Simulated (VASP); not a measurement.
# K3Cd (Fm-3m) in VASP: further runs

Runs on K3Cd. Level: PBEsol. Tasks: single point.

Program: VASP 6.6.1. These are calculated values, not measurements. Logs are shortened: lines on timing, memory, paths and dates and some standing lists are left out, and cuts for length are marked.

**1. The cell of the first run**

Symmetry: Fm-3m, No. 225, cubic system. The conventional cell has a = 9.297 Å, b = 9.297 Å, c = 9.297 Å, α = 90.00°, β = 90.00°, γ = 90.00°. Within 5.3 Å of K (site symmetry -43m) lie 10 K at 4.03 to 4.65 Å and 4 Cd at 4.03 Å. Within 5.3 Å of K (site symmetry m-3m) lie 8 K at 4.03 Å and 6 Cd at 4.65 Å. Cd (site symmetry m-3m) has 14 K at 4.03 to 4.65 Å within 5.3 Å.

**2. Single point, PBEsol**

File INCAR:

```
ALGO = Normal ; EDIFF = 1E-6
ENCUT = 520 ; GGA = PS
ISIF = 2 ; ISMEAR = -1
LASPH = T ; LCHARG = F
LREAL = F ; LWAVE = F
NBANDS = 28 ; NELM = 80
PREC = Accurate ; SIGMA = 0.05
```

File KPOINTS:

```
k-points
0
Gamma
  5 5 5
```

File POSCAR:

```
K3Cd
1.0
    0.0000000000      4.6484418260      4.6484418260
    4.6484418260      0.0000000000      4.6484418260
    4.6484418260      4.6484418260      0.0000000000
K Cd
3 1
Direct
    0.2500000000      0.2500000000      0.2500000000
    0.7500000000      0.7500000000      0.7500000000
    0.5000000000      0.5000000000      0.5000000000
    0.0000000000      0.0000000000      0.0000000000
```

Potentials or basis: VASP PAW PBE potentials, release 64 (K_sv, Cd).

Started as:

```bash
$ cat potpaw_PBE.64/K_sv/POTCAR potpaw_PBE.64/Cd/POTCAR > POTCAR
$ mpirun -np 1 vasp_std > vasp.out
```

OUTCAR:

```text
EDIFF = 1E-6
   ENCUT = 520
   GGA = PS
   ISIF = 2
   ISMEAR = -1
   LASPH = T
   LREAL = F
   NELM = 80
   PREC = Accurate

 ion  position               nearest neighbor table
   1  0.250  0.250  0.250-
   2  0.750  0.750  0.750-
   3  0.500  0.500  0.500-
   4  0.000  0.000  0.000-

  LATTYP: Found a face centered cubic cell.
 ALAT       =     9.2968836520

  Lattice vectors:

 A1 = (   0.0000000000,   4.6484418260,   4.6484418260)
 A2 = (   4.6484418260,   0.0000000000,   4.6484418260)
 A3 = (   4.6484418260,   4.6484418260,   0.0000000000)

Analysis of symmetry for initial positions (statically):
=====================================================================
 Subroutine PRICEL returns:
 Original cell was already a primitive cell.

 Routine SETGRP: Setting up the symmetry group for a
 face centered cubic supercell.

 Subroutine GETGRP returns: Found 48 space group operations
 (whereof 48 operations were pure point group operations)
 out of a pool of 48 trial point group operations.

The static configuration has the point symmetry O_h .

Analysis of symmetry for dynamics (positions and initial velocities):
=====================================================================
 Subroutine PRICEL returns:
 Original cell was already a primitive cell.

 Routine SETGRP: Setting up the symmetry group for a
 face centered cubic supercell.

 Subroutine GETGRP returns: Found 48 space group operations
 (whereof 48 operations were pure point group operations)
 out of a pool of 48 trial point group operations.

The dynamic configuration has the point symmetry O_h .

 Subroutine INISYM returns: Found 48 space group operations
 (whereof 48 operations are pure point group operations),
 and found     1 'primitive' translations

----------------------------------------------------------------------------------------

                                     Primitive cell

  volume of cell :     200.8872

  direct lattice vectors                    reciprocal lattice vectors
     0.000000000  4.648441826  4.648441826    -0.107562925  0.107562925  0.107562925
     4.648441826  0.000000000  4.648441826     0.107562925 -0.107562925  0.107562925
     4.648441826  4.648441826  0.000000000     0.107562925  0.107562925 -0.107562925

  length of vectors
     6.573889474  6.573889474  6.573889474     0.186304451  0.186304451  0.186304451

  position of ions in fractional coordinates (direct lattice)
     0.250000000  0.250000000  0.250000000
     0.750000000  0.750000000  0.750000000
     0.500000000  0.500000000  0.500000000
     0.000000000  0.000000000  0.000000000

  ion indices of the primitive-cell ions
   primitive index   ion index
                 1           1
                 2           2
                 3           3
                 4           4

----------------------------------------------------------------------------------------

 KPOINTS: k-points

Automatic generation of k-mesh.
 Grid dimensions read from file:
 generate k-points for:    5    5    5

 Generating k-lattice:

  Cartesian coordinates                     Fractional coordinates (reciprocal lattice)
    -0.021512585  0.021512585  0.021512585     0.200000000  0.000000000  0.000000000
     0.021512585 -0.021512585  0.021512585     0.000000000  0.200000000  0.000000000
     0.021512585  0.021512585 -0.021512585     0.000000000  0.000000000  0.200000000

  Length of vectors
     0.037260890  0.037260890  0.037260890

  Shift w.r.t. Gamma in fractional coordinates (k-lattice)
     0.000000000  0.000000000  0.000000000

 Subroutine IBZKPT returns following result:
 ===========================================

 Found     10 irreducible k-points:

 Following reciprocal coordinates:
            Coordinates               Weight
  0.000000  0.000000  0.000000      1.000000
  0.200000  0.000000  0.000000      8.000000
  0.400000  0.000000  0.000000      8.000000
  0.200000  0.200000  0.000000      6.000000
  0.400000  0.200000  0.000000     24.000000
 -0.400000  0.200000  0.000000     24.000000
 -0.200000  0.200000  0.000000     12.000000
  0.400000  0.400000  0.000000      6.000000
 -0.400000  0.400000  0.000000     12.000000
 -0.400000  0.400000  0.200000     24.000000
   k-points           NKPTS =     10   k-points in BZ     NKDIM =     10   number of bands    NBANDS=     28
   number of dos      NEDOS =    301   number of ions     NIONS =      4
   total plane-waves  NPLWV = 125000
   dimension x,y,z NGX =    50 NGY =   50 NGZ =   50
   dimension x,y,z NGXF=   100 NGYF=  100 NGZF=  100
   ions per type =               3   1
   NGX,Y,Z   is equivalent  to a cutoff of  12.64, 12.64, 12.64 a.u.
   NGXF,Y,Z  is equivalent  to a cutoff of  25.29, 25.29, 25.29 a.u.
 SYSTEM =  unknown system
   PREC   = accura    normal or accurate (medium, high low for compatibility)
   ISTART =      0    job   : 0-new  1-cont  2-samecut
   ICHARG =      2    charge: 1-file 2-atom 10-const
   ISPIN  =      1    spin polarized calculation?
   LNONCOLLINEAR =      F non collinear calculations
   LSORBIT =      F    spin-orbit coupling
   LASPH  =      T    aspherical Exc in radial PAW
   ENCUT  =  520.0 eV  38.22 Ry    6.18 a.u.  12.22 12.22 12.22*2*pi/ulx,y,z
   NELM   =     80;   NELMIN=  2; NELMDL= -5     # of ELM steps
   EDIFF  = 0.1E-05   stopping-criterion for ELM
   LREAL  =      F    real-space projection
[... 7 lines left out ...]
   TEBEG  =    0.0;   TEEND  =   0.0 temperature during run
   PSTRESS=    0.0 pullay stress
   NELECT =      39.0000    total number of electrons
   NUPDOWN=      -1.0000    fix difference up-down
   EMIN   =  10.00;   EMAX   =-10.00  energy-range for DOS
   EFERMI =   0.00;   METHOD = LEGACY
   ISMEAR =    -1;   SIGMA  =   0.05  broadening in eV -4-tet -1-fermi 0-gaus
   EFERMI_NEDOS =   21; number of points for ismear=-14 and -15
   IALGO  =     38    algorithm
   IMIX   =      4    mixing-type and parameters
     AMIX     =   0.40;   BMIX     =  1.00
     AMIX_MAG =   1.60;   BMIX_MAG =  1.00
  volume/ion in A,a.u.               =      50.22       338.91
  Fermi-wavevector in a.u.,A,eV,Ry     =   0.947936  1.791339 12.225957  0.898582
  Thomas-Fermi vector in A             =   2.076077
   LORBIT       =      0    0 simple, 1 ext, 2 COOP (PROOUT), +10 PAW based schemes
   GGA     = PS    functional components
   LHFCALC =     F    Hartree Fock is set to
   AEXX    =    0.0000 exact exchange contribution
   IVDW    =     0    specifies the selected vdW correction
   LEPSILON=     F    determine dielectric tensor
   LRPA    =     F    only Hartree local field effects (RPA)
 non-spin polarized calculation
  energy-cutoff  :      520.00
  volume of cell :      200.89
 maximum number of plane-waves:      5423
 NGX is ok and might be reduce to    50
   NGX = 25   NGY = 25   NGZ = 25

 number of electron      38.9999996 magnetization

 Free energy of the ion-electron system (eV)
  ---------------------------------------------------
  ext. energy  EPLUGINS =         0.00000000
  ---------------------------------------------------
  free energy    TOTEN  =        -4.31860115 eV

  energy without entropy =       -4.29865288  energy(sigma->0) =       -4.30862702

 E-fermi :   0.4125     XC(G=0):  -6.8585

 val. band max:        0.3062372043   @ k =  -0.4000   0.2000   0.0000
 cond. band min:       0.4734013922   @ k =  -0.4000   0.4000   0.2000
 fundamental gap:      0.1671641879
 Fermi energy:         0.4124552629

 k-point     1 :       0.0000    0.0000    0.0000
  band No.  band energies     occupation
      1     -31.6556      2.00000
      2     -31.2629      2.00000
      3     -31.2587      2.00000
      4     -15.2177      2.00000
      5     -15.2177      2.00000
      6     -15.2177      2.00000
[... 20 lines left out ...]
     27       2.7658      0.00000
     28       4.5555      0.00000

 k-point     2 :       0.2000    0.0000    0.0000
  band No.  band energies     occupation
      1     -31.6555      2.00000
      2     -31.2625      2.00000
      3     -31.2591      2.00000
      4     -15.2193      2.00000
      5     -15.2193      2.00000
      6     -15.2183      2.00000
[... 20 lines left out ...]
     27       3.0187      0.00000
     28       3.9093      0.00000

 k-point     3 :       0.4000    0.0000    0.0000
  band No.  band energies     occupation
      1     -31.6552      2.00000
      2     -31.2616      2.00000
      3     -31.2603      2.00000
      4     -15.2218      2.00000
      5     -15.2218      2.00000
      6     -15.2187      2.00000
[... 20 lines left out ...]
     27       3.3449      0.00000
     28       4.6363      0.00000

 k-point     4 :       0.2000    0.2000    0.0000
  band No.  band energies     occupation
      1     -31.6554      2.00000
      2     -31.2625      2.00000
      3     -31.2592      2.00000
      4     -15.2213      2.00000
      5     -15.2213      2.00000
      6     -15.2157      2.00000
[... 20 lines left out ...]
     27       3.2083      0.00000
     28       4.4327      0.00000

 k-point     5 :       0.4000    0.2000    0.0000
  band No.  band energies     occupation
      1     -31.6552      2.00000
      2     -31.2619      2.00000
      3     -31.2600      2.00000
      4     -15.2239      2.00000
      5     -15.2232      2.00000
      6     -15.2160      2.00000
[... 20 lines left out ...]
     27       3.6540      0.00000
     28       4.2627      0.00000

 k-point     6 :      -0.4000    0.2000    0.0000
  band No.  band energies     occupation
      1     -31.6552      2.00000
      2     -31.2611      2.00000
      3     -31.2608      2.00000
      4     -15.2236      2.00000
      5     -15.2220      2.00000
      6     -15.2191      2.00000
[... 20 lines left out ...]
     27       3.6694      0.00000
     28       3.9824      0.00000

 k-point     7 :      -0.2000    0.2000    0.0000
  band No.  band energies     occupation
      1     -31.6553      2.00000
      2     -31.2621      2.00000
      3     -31.2597      2.00000
      4     -15.2213      2.00000
      5     -15.2207      2.00000
      6     -15.2191      2.00000
[... 20 lines left out ...]
     27       3.6710      0.00000
     28       4.0411      0.00000

 k-point     8 :       0.4000    0.4000    0.0000
  band No.  band energies     occupation
      1     -31.6551      2.00000
      2     -31.2619      2.00000
      3     -31.2601      2.00000
      4     -15.2269      2.00000
      5     -15.2269      2.00000
      6     -15.2119      2.00000
[... 20 lines left out ...]
     27       4.1020      0.00000
     28       4.2268      0.00000

 k-point     9 :      -0.4000    0.4000    0.0000
  band No.  band energies     occupation
      1     -31.6551      2.00000
      2     -31.2615      2.00000
      3     -31.2605      2.00000
      4     -15.2267      2.00000
      5     -15.2260      2.00000
      6     -15.2140      2.00000
[... 20 lines left out ...]
     27       4.0191      0.00000
     28       4.3258      0.00000

 k-point    10 :      -0.4000    0.4000    0.2000
  band No.  band energies     occupation
      1     -31.6551      2.00000
      2     -31.2614      2.00000
      3     -31.2606      2.00000
      4     -15.2269      2.00000
      5     -15.2218      2.00000
      6     -15.2172      2.00000
[... 20 lines left out ...]
     27       3.9189      0.00000
     28       4.2308      0.00000

------------------------ aborting loop because EDIFF is reached ----------------------------------------

  FORCE on cell =-STRESS in cart. coord.  units (eV):
  Direction    XX          YY          ZZ          XY          YZ          ZX
  --------------------------------------------------------------------------------------
  -------------------------------------------------------------------------------------
  Total       -0.3511156     -0.3511156     -0.3511156      0.0000000     -0.0000000     -0.0000000
  in kB       -2.8003255     -2.8003255     -2.8003255      0.0000000     -0.0000000     -0.0000000
  external PRESSURE =      -2.8003255 kB  Pullay stress =       0.0000000 kB

 VOLUME and BASIS-vectors are now :
 -----------------------------------------------------------------------------
  energy-cutoff  :      520.00
  volume of cell :      200.89
      direct lattice vectors                 reciprocal lattice vectors
     0.000000000  4.648441826  4.648441826    -0.107562925  0.107562925  0.107562925
     4.648441826  0.000000000  4.648441826     0.107562925 -0.107562925  0.107562925
     4.648441826  4.648441826  0.000000000     0.107562925  0.107562925 -0.107562925

 POSITION                                       TOTAL-FORCE (eV/Angst)
 -----------------------------------------------------------------------------------
      2.32422      2.32422      2.32422        -0.000000     -0.000000     -0.000000
      6.97266      6.97266      6.97266         0.000000      0.000000      0.000000
      4.64844      4.64844      4.64844        -0.000000     -0.000000     -0.000000
      0.00000      0.00000      0.00000        -0.000000     -0.000000     -0.000000
 -----------------------------------------------------------------------------------
    total drift:                               -0.000000     -0.000000     -0.000000

  FREE ENERGIE OF THE ION-ELECTRON SYSTEM (eV)
  ---------------------------------------------------
  free  energy   TOTEN  =        -4.3186011508 eV

  energy  without entropy=       -4.2986528828  energy(sigma->0) =       -4.30862702
```

It took 68 s on 1 thread of AMD EPYC 7R43 (Zen 3), shared host; peak memory 0.31 GiB.

Results:

```
Free energy            : -4.3186 eV
Pressure               : -0.3 GPa
Band gap on the k mesh : zero (an odd number of electrons rules out a gap without spin polarisation)
```

Caveat: the PAW data sets were made with another functional, which shifts forces and pressure a little.

**3. Single point, PBEsol**

This run uses another cell than the first one, of 51.45 Å³/atom.

File INCAR:

```
SYSTEM = K3Cd
PREC = Accurate
ENCUT = 520
EDIFF = 1E-6
ISMEAR = -1
SIGMA = 0.05
LREAL = .FALSE.
LASPH = .TRUE.
NELM = 60
ALGO = Normal
ISIF = 2
LWAVE = .FALSE.
LCHARG = .TRUE.
GGA = PS
LELF = .TRUE.
LVHAR = .TRUE.
NBANDS = 28
```

File KPOINTS:

```
Automatic mesh
0
G
  5 5 5
  0 0 0
```

File POSCAR:

```
K3Cd
1.0
    0.0000000000      4.6859308790      4.6859308790
    4.6859308790      0.0000000000      4.6859308790
    4.6859308790      4.6859308790      0.0000000000
K Cd
3 1
Direct
    0.2500000000      0.2500000000      0.2500000000
    0.7500000000      0.7500000000      0.7500000000
    0.5000000000      0.5000000000      0.5000000000
    0.0000000000      0.0000000000      0.0000000000
```

Potentials or basis: VASP PAW PBE potentials, release 64 (K_sv, Cd).

Started as:

```bash
$ cat potpaw_PBE.64/K_sv/POTCAR potpaw_PBE.64/Cd/POTCAR > POTCAR
$ mpirun -np 1 vasp_std > vasp.out
```

Run time: 66 s. Hardware: 1 thread of AMD EPYC 7R43 (Zen 3), shared host; peak memory 0.32 GiB.

It converged, with:

```
Free energy            : -4.3089 eV
Pressure               : -0.4 GPa
Band gap on the k mesh : zero (an odd number of electrons rules out a gap without spin polarisation)
```

Levels at points of the mesh, in eV from the Fermi level:
```tsv
k point	band 16	band 17	band 18	band 19	band 20	band 21	band 22	band 23
(0.00, 0.00, 0.00)	-8.53	-8.53	-3.86	0.68	0.86	0.86	0.86	2.12
```

Caveat: the PAW data sets were made with another functional, which shifts forces and pressure a little.

**4. Single point, PBEsol**

This run uses another cell than the first one, of 52.67 Å³/atom.

File INCAR:

```
ALGO = Normal ; EDIFF = 1E-6
ENCUT = 520 ; GGA = PS
ISIF = 2 ; ISMEAR = -1
LASPH = T ; LCHARG = F
LREAL = F ; LWAVE = F
NBANDS = 28 ; NELM = 80
PREC = Accurate ; SIGMA = 0.05
```

File KPOINTS:

```
k-points
0
Gamma
  5 5 5
```

File POSCAR:

```
K3Cd
1.0
    0.0000000000      4.7228294918      4.7228294918
    4.7228294918      0.0000000000      4.7228294918
    4.7228294918      4.7228294918      0.0000000000
K Cd
3 1
Direct
    0.2500000000      0.2500000000      0.2500000000
    0.7500000000      0.7500000000      0.7500000000
    0.5000000000      0.5000000000      0.5000000000
    0.0000000000      0.0000000000      0.0000000000
```

Started as:

```bash
$ cat potpaw_PBE.64/K_sv/POTCAR potpaw_PBE.64/Cd/POTCAR > POTCAR
$ mpirun -np 1 vasp_std > vasp.out
```

Wall time 62 s (1 thread of AMD EPYC 7R43 (Zen 3), shared host); peak memory 0.32 GiB.

Results (log left out):

- Free energy: -4.2961 eV
- Pressure: -0.5 GPa
- Band gap on the k mesh: zero (an odd number of electrons rules out a gap without spin polarisation)

Levels at points of the mesh, in eV from the Fermi level:
| k point | band 15 | band 16 | band 17 | band 18 | band 19 | band 20 | band 21 | band 22 | band 23 | band 24 |
| --- | --- | --- | --- | --- | --- | --- | --- | --- | --- | --- |
| (0.00, 0.00, 0.00) | -8.53 | -8.52 | -8.52 | -3.82 | 0.61 | 0.87 | 0.87 | 0.87 | 2.13 | 2.13 |

Caveat: the PAW data sets were made with another functional, which shifts forces and pressure a little.

[end of part 1 of 2]

The gap in the log of VASP goes by the Fermi energy; the results here count the filled bands.